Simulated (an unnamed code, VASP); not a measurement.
# Cross-check of Fe3S4 (Greigite) between VASP and the unnamed code

Aim: how closely do two programs agree when they are given the same cell, functional and k mesh? The two relaxations start from unlike cells of this crystal (the structure described is the unnamed code's start), so only their ends are compared.

Method: plane waves, with VASP 6.6.1 beside it; LDA, DFT+U, in the unnamed code.

In doubt: warnings of the run leave room for a lower electronic state, so energies may not be the lowest and differences between runs may mislead.

### Step 1. The structure

It takes space group Fd-3m (No. 227, cubic). The conventional cell has a = 9.876 Å, b = 9.876 Å, c = 9.876 Å, α = 90.00°, β = 90.00°, γ = 90.00°. Nearest to Fe lie 4 S at 2.15 Å. Fe has 6 S at 2.46 Å nearest. S has 4 Fe at 2.15 to 2.46 Å nearest. Farther neighbours and most contacts between anions are not listed.

### Step 2. The unnamed code: relaxation of cell and atoms, LDA, DFT+U

The unnamed code runs on its default PAW (the set named soft_2) files.

The relaxed volume is the usual yardstick between codes: in a stiff, nearly cubic crystal its relative difference is about their pressure difference at one cell divided by the bulk modulus.

Contents of input.yaml:

```yaml
crystal:
  lattice:
    - [0.0, 4.938, 4.938]
    - [4.938, 0.0, 4.938]
    - [4.938, 4.938, 0.0]
  atoms:
    - { symbol: Fe, position: [0.75, 0.75, 0.75], spin: 4.0 }
    - { symbol: Fe, position: [0.5, 0.5, 0.5], spin: 4.0 }
    - { symbol: Fe, position: [0.125, 0.125, 0.125], spin: 4.0 }
    - { symbol: Fe, position: [0.625, 0.125, 0.125], spin: 4.0 }
    - { symbol: Fe, position: [0.125, 0.125, 0.625], spin: 4.0 }
    - { symbol: Fe, position: [0.125, 0.625, 0.125], spin: 4.0 }
    - { symbol: S, position: [0.8755, 0.8755, 0.8755] }
    - { symbol: S, position: [0.8765, 0.3745, 0.3745] }
    - { symbol: S, position: [0.8755, 0.8755, 0.3735] }
    - { symbol: S, position: [0.3745, 0.8765, 0.3745] }
    - { symbol: S, position: [0.3735, 0.8755, 0.8755] }
    - { symbol: S, position: [0.3745, 0.3745, 0.3745] }
    - { symbol: S, position: [0.8755, 0.3735, 0.8755] }
    - { symbol: S, position: [0.3745, 0.3745, 0.8765] }
kpoints:
  mp_grid: { grid: [6, 6, 6] }
hamiltonian:
  xc: lda
  hubbard:
    sites: [{ species: Fe, l: d, u_eff: 5.3 }]
    projectors: ortho-atomic
scf:
  occupations: { method: gaussian, width: 0.1 }
output:
  forces: true
  stress: true
  eigenvalues: true
  populations: true
  write_density: true
  write_potential: true
  elf: true
  volumetric_format: npy
magnetization:
  spin_polarized: true
relax:
  adjacent_minimum: "off"
  f_tol: 0.005
  max_steps: 60
  cell: { stress_tol: 0.03 }
```

On the command line:

```console
$ dft run input.yaml --threads 4 --pin off --max-ram 16384MiB --backend cpu --events-out ev --progress --plain --runs-dir out
```

Numbers of over 12 decimals in the logs are rounded to 6 here.

Log:

```text
Engine: dft, aarch64-unknown-linux-gnu
Pseudopotentials: kind: paw
Pseudopotential: Fe, paw, valence charge 16, recommended cutoff 420 eV (normal), Fe.paw
Pseudopotential: S, paw, valence charge 6, recommended cutoff 420 eV (normal), S.paw
Functional definition: SPW92
  exchange = slater_x
  correlation = pw_c
Crystal: 14 atoms, lattice volume = 240.815 Å³
Basis set: ecut = 420 eV, 4693 PW (Γ)
Bands: 101, of which v1, the nominal top of the filled ones, is band 72 counted from 1 (71 counted from 0)
Symmetry: 48 space group operations
Space group: Fd-3m (ITA 227), of the structure as read, at distance tolerance 6.2e-5 Å
Magnetic group: BNS 227.128 (UNI 1630), of the structure as read, at distance tolerance 6.2e-5 Å
k-points: 16 of 216
Non-local potential: Fe, projectors of the file, l = 0: 3, l = 1: 2, l = 2: 3, l = 3: 1
Non-local potential: S, projectors of the file, l = 0: 2, l = 1: 2, l = 2: 2
PAW form: soft (Blöchl's): semilocal exchange-correlation on the pseudo side does not see the compensation charge
PAW frozen core: Fe, regenerated for the run's functional, and the local potential with it (the file was generated under x = pbe(κ = 0.804, μ = 0.219515), c = pbe(β = 0.066725))
PAW frozen core: S, regenerated for the run's functional, and the local potential with it (the file was generated under x = pbe(κ = 0.804, μ = 0.219515), c = pbe(β = 0.066725))
PAW one-centre angular grid: Fe, 590 points (default); XC on 64 Gauss nodes
PAW one-centre angular grid: S, 110 points (default); XC on 64 Gauss nodes
Initial density: superposition of atomic densities (chi_scale 0.1, normalization cell, long waves kept (reshape's long-wave potential 0.01 eV rms))
Starting moments: Σ|m| = 24 μB on 6 of 14 sites
Initial wavefunctions: pseudopotential atomic-orbital guess
Functional: x = slater, c = lda
SCF iter   1: F=—  HF=-33459.519467 eV  |F-HF|=—  |Δ(HF+E_count)|=         —  Δρ=6.64e-2 (↑2.60e-2 ↓6.64e-2)  dr2=1.35e1  dr2_m=2.56e0  M=28.000 μB ∫|m|=28.001 μB  β_m=1.00  ethr=3.10e-3  ⟨swp⟩=5.8  Hψ=12004  notcnv=0  defer=94
preconditioner: auto → Kerker (q_TF=auto, 2.504 Å⁻¹)  [metal: Δε(μ)=0.035 eV  Ē_g=10.033 eV  σ=0.100 eV  W_gap=0.20  n_scr=58 (ndim 8)  ℏωp=23.4 eV  f_vac=0.000  D(μ)=8.60/eV (n_scr^D=58)]
spin=Collinear: Kerker preconditioning applied to the charge; magnetization (m = ρ↑ − ρ↓) channel mixes plain (no charge-response kernel on spin).
SCF iter   2: F=—  HF=-33457.654936 eV  |F-HF|=—  |Δ(HF+E_count)|=    1.86e0  Δρ=2.00e-2 (↑2.00e-2 ↓1.28e-2)  dr2=2.38e0  dr2_m=9.94e-2  M=27.483 μB ∫|m|=27.485 μB  β_m=0.30  ethr=3.10e-3  ⟨swp⟩=2.8  Hψ=5976  notcnv=0  defer=365
SCF iter   3: F=—  HF=-33457.548987 eV  |F-HF|=—  |Δ(HF+E_count)|=   1.06e-1  Δρ=2.15e-2 (↑1.24e-2 ↓2.15e-2)  dr2=6.27e-1  dr2_m=4.84e-1  M=26.133 μB ∫|m|=26.137 μB  β_m=0.30  ethr=1.65e-3  ⟨swp⟩=1.6  Hψ=3847  notcnv=0  defer=365
SCF iter   4: F=—  HF=-33457.997714 eV  |F-HF|=—  |Δ(HF+E_count)|=   4.49e-1  Δρ=1.68e-2 (↑1.68e-2 ↓1.64e-2)  dr2=2.46e0  dr2_m=4.30e-2  M=27.508 μB ∫|m|=27.514 μB  β_m=0.30  ethr=4.36e-4  ⟨swp⟩=2.7  Hψ=6144  notcnv=0  defer=366
SCF iter   5: F=—  HF=-33457.880627 eV  |F-HF|=—  |Δ(HF+E_count)|=   1.17e-1  Δρ=1.71e-2 (↑9.92e-3 ↓1.71e-2)  dr2=2.93e-1  dr2_m=3.64e-1  M=26.173 μB ∫|m|=26.181 μB  β_m=0.30  ethr=4.36e-4  ⟨swp⟩=2.3  Hψ=5555  notcnv=0  defer=365
SCF iter   6: F=—  HF=-33458.622557 eV  |F-HF|=—  |Δ(HF+E_count)|=   7.42e-1  Δρ=5.16e-2 (↑9.72e-3 ↓5.16e-2)  dr2=6.59e0  dr2_m=1.72e0  M=24.248 μB ∫|m|=24.265 μB  β_m=0.30  ethr=2.04e-4  ⟨swp⟩=2.1  Hψ=5025  notcnv=0  defer=365
SCF iter   7: F=—  HF=-33460.819011 eV  |F-HF|=—  |Δ(HF+E_count)|=    2.20e0  Δρ=6.35e-2 (↑1.19e-2 ↓6.35e-2)  dr2=1.41e1  dr2_m=1.73e0  M=23.916 μB ∫|m|=23.929 μB  β_m=0.30  ethr=2.04e-4  ⟨swp⟩=1.5  Hψ=3827  notcnv=0  defer=365
SCF iter   8: F=—  HF=-33461.747849 eV  |F-HF|=—  |Δ(HF+E_count)|=   9.29e-1  Δρ=5.20e-2 (↑1.48e-2 ↓5.20e-2)  dr2=1.22e1  dr2_m=8.35e-1  M=23.999 μB ∫|m|=24.013 μB  β_m=0.30  ethr=2.04e-4  ⟨swp⟩=2.0  Hψ=4719  notcnv=0  defer=373
SCF iter   9: F=—  HF=-33462.434424 eV  |F-HF|=—  |Δ(HF+E_count)|=   6.87e-1  Δρ=4.54e-2 (↑1.94e-2 ↓4.54e-2)  dr2=1.19e1  dr2_m=3.96e-1  M=23.999 μB ∫|m|=24.013 μB  β_m=0.30  ethr=2.04e-4  ⟨swp⟩=2.0  Hψ=3740  notcnv=0  defer=373
SCF iter  10: F=—  HF=-33463.052924 eV  |F-HF|=—  |Δ(HF+E_count)|=   6.18e-1  Δρ=4.40e-2 (↑2.49e-2 ↓4.40e-2)  dr2=1.39e1  dr2_m=2.12e-1  M=24.000 μB ∫|m|=24.016 μB  β_m=0.30  ethr=2.04e-4  ⟨swp⟩=1.5  Hψ=3872  notcnv=0  defer=372
SCF iter  11: F=—  HF=-33463.033489 eV  |F-HF|=—  |Δ(HF+E_count)|=   1.94e-2  Δρ=3.84e-2 (↑2.71e-2 ↓3.84e-2)  dr2=1.26e1  dr2_m=8.06e-2  M=24.000 μB ∫|m|=24.015 μB  β_m=0.30  ethr=2.04e-4  ⟨swp⟩=1.9  Hψ=3444  notcnv=0  defer=372
[...]
SCF converged after 7 iterations
Magnetization: 23.7103 μB (83.8552 up, 60.1448 down)
Absolute magnetization: 23.7167 μB (∫|ρ↑−ρ↓|, with the PAW one-centre terms)
Spin contamination: 0.7196 ħ² per cell (⟨S²⟩ above its minimum at these occupations)
Per-site moments (μB) at R_I (Å): [(3.632262, 0.939536), (3.632262, 0.939536), (3.415014, 1.007642), (3.415014, 1.007642), (3.415014, 1.007642), (3.415014, 1.007642), (0.087319, 0.939536), (0.087319, 0.939536), (0.087319, 0.939536), (0.087319, 0.939536), (0.087319, 0.939536), (0.087319, 0.939536), (0.087319, 0.939536), (0.087319, 0.939536)]
Free energy (F): -33462.377693 eV
Harris-Foulkes:  -33462.377693 eV  (|F-HF|=0.00e0)
Internal energy: -33462.339631 eV  (E = F + TS)
E sigma→0 (E₀):  -33462.358662 eV
Entropy (-TS):   -0.038062 eV (-2.719 meV/atom)
Fermi energy:    8.530883 eV
--- Per-component energies (eV) ---
  E_band       = -2308.361006
  E_kinetic    = 2903.165604
  E_local      = -19808.867671  (includes V_loc(G=0)·N_el)
  E_nonlocal   = 1620.699181
  E_hartree    = 8248.179012
  E_xc         = -1453.730127
  E_vxc        = -1586.451800  (∫ρ·V_xc dr)
  E_hubbard    = 10.140496  (on-site DFT+U / exact-exchange correction)
  E_vhub       = -80.219195  (the Hubbard potential's part of the band-sum identity)
  E_paw        = -12399.213655  (= ΣΔE_a)
  E_vpaw       = -1853.049777  (= ΣTr[D̂ρ^β])
  E_aug_tail   = 0.004789  (compensation charges beyond the density's cutoff)
  E_ewald      = -12586.352053
  E_core_change = 3.634794  (= ΣΔE_core)
  E_smearing   = -0.038062  (= −TS)
  E_closure    = -0.000000  (closes the sum)
  Σ components = -33462.377693   (vs F -33462.377693, Δ=0.00e0)
--- Forces (eV/Å), atoms counted from 1 ---
  atom   1  Fe     0.00000000    -0.00000000    -0.00000000
  atom   2  Fe    -0.00000000     0.00000000     0.00000000
  atom   3  Fe     0.00000000    -0.00000000     0.00000000
  atom   4  Fe     0.00000000    -0.00000000     0.00000000
  atom   5  Fe     0.00000000     0.00000000     0.00000000
  atom   6  Fe     0.00000000    -0.00000000     0.00000000
  atom   7  S     -0.00036774    -0.00036774    -0.00036774
  atom   8  S      0.00036774    -0.00036774    -0.00036774
  atom   9  S      0.00036774     0.00036774    -0.00036774
  atom  10  S     -0.00036774     0.00036774    -0.00036774
  atom  11  S     -0.00036774     0.00036774     0.00036774
  atom  12  S      0.00036774     0.00036774     0.00036774
  atom  13  S      0.00036774    -0.00036774     0.00036774
  atom  14  S     -0.00036774    -0.00036774     0.00036774
  max |Σ_I F_I| component: 9.43e-18 eV/Å
--- Stress (GPa, compression-positive) ---
        0.011579      -0.000000       0.000000
       -0.000000       0.011579      -0.000000
       -0.000000      -0.000000       0.011579
  P = ⅓ Tr σ = 0.0116 GPa (0.116 kbar)
--- Band table (eV; the first three rows and the last of 32) ---
  k-point 0 ↑: bands = [... 68 lower, 4.0382, 5.8169, 5.8169, 5.8169, 6.3310, 6.3310, 6.3310, 8.2060, ... 25 higher]
  k-point 1 ↑: bands = [... 68 lower, 4.3285, 5.6687, 5.8089, 5.8089, 6.2626, 6.2626, 6.4035, 7.7058, ... 25 higher]
  k-point 2 ↑: bands = [... 68 lower, 4.6693, 5.4661, 5.7240, 5.7240, 6.4297, 6.4297, 6.5726, 6.6791, ... 25 higher]
  k-point 15 ↓: bands = [... 68 lower, 9.6199, 9.6199, 10.5646, 10.5646, 10.7700, 10.7700, 10.9164, 10.9164, ... 25 higher]
Occupation matrices written to <dir>
--- Relaxed structure (5 steps of the walk, 5 accepted, 2 SCFs on fresh bases) ---
  F+E_penalty+E_count = -33462.37769276 eV   max|allowed force component| = 3.677e-4 eV/Å   (the final SCF, on the basis selected at the relaxed cell)
  cell:  # Å, volume = 251.2329 Å³
    - [0, 5.008206, 5.008206]
    - [5.008206, 0, 5.008206]
    - [5.008206, 5.008206, 0]
  atoms:
    - { symbol: Fe, position: [0.750000, 0.750000, 0.750000] }
    - { symbol: Fe, position: [0.5, 0.5, 0.5] }
    - { symbol: Fe, position: [0.125, 0.125, 0.125] }
    - { symbol: Fe, position: [0.625, 0.125, 0.125] }
    - { symbol: Fe, position: [0.125, 0.125, 0.625] }
    - { symbol: Fe, position: [0.125, 0.625, 0.125] }
    - { symbol: S, position: [0.881285, 0.881285, 0.881285] }
    - { symbol: S, position: [0.893856, 0.368715, 0.368715] }
    - { symbol: S, position: [0.881285, 0.881285, 0.356144] }
    - { symbol: S, position: [0.368715, 0.893856, 0.368715] }
    - { symbol: S, position: [0.356144, 0.881285, 0.881285] }
    - { symbol: S, position: [0.368715, 0.368715, 0.368715] }
    - { symbol: S, position: [0.881285, 0.356144, 0.881285] }
    - { symbol: S, position: [0.368715, 0.368715, 0.893856] }
--- Löwdin populations: 14 sites ---
  site symbol       q [e]    m [muB]
     0     Fe     14.8300     3.7755
     1     Fe     14.8300     3.7755
     2     Fe     14.9822     3.5137
     3     Fe     14.9822     3.5137
     4     Fe     14.9822     3.5137
     5     Fe     14.9822     3.5137
     6      S      6.6649     0.2292
     7      S      6.6649     0.2292
     8      S      6.6649     0.2292
     9      S      6.6649     0.2292
    10      S      6.6649     0.2292
    11      S      6.6649     0.2292
    12      S      6.6649     0.2292
    13      S      6.6649     0.2292
  spilling = 0.007580 (of n_electrons = 144.000000)
```

It took 3.7 min on 4 threads of Arm Neoverse V1, shared host; peak memory 1.5 GiB.

(Part 1 of 3 ends here.)

[Lines on the potential files, build, host, timing and source positions are cut from VASP's logs without a mark.]

[Logs are printed without paths, hosts, clocks, repeated set-up lines and the standing remarks that a program may print on its own settings, such as how far it seeks lower states.]

[Hosts, paths, dates, database ids (printed as entryN), source tags and the programs' standing remarks are cut or masked in the printed files.]

[VASP runs that did not converge can be left out without a line of their own.]
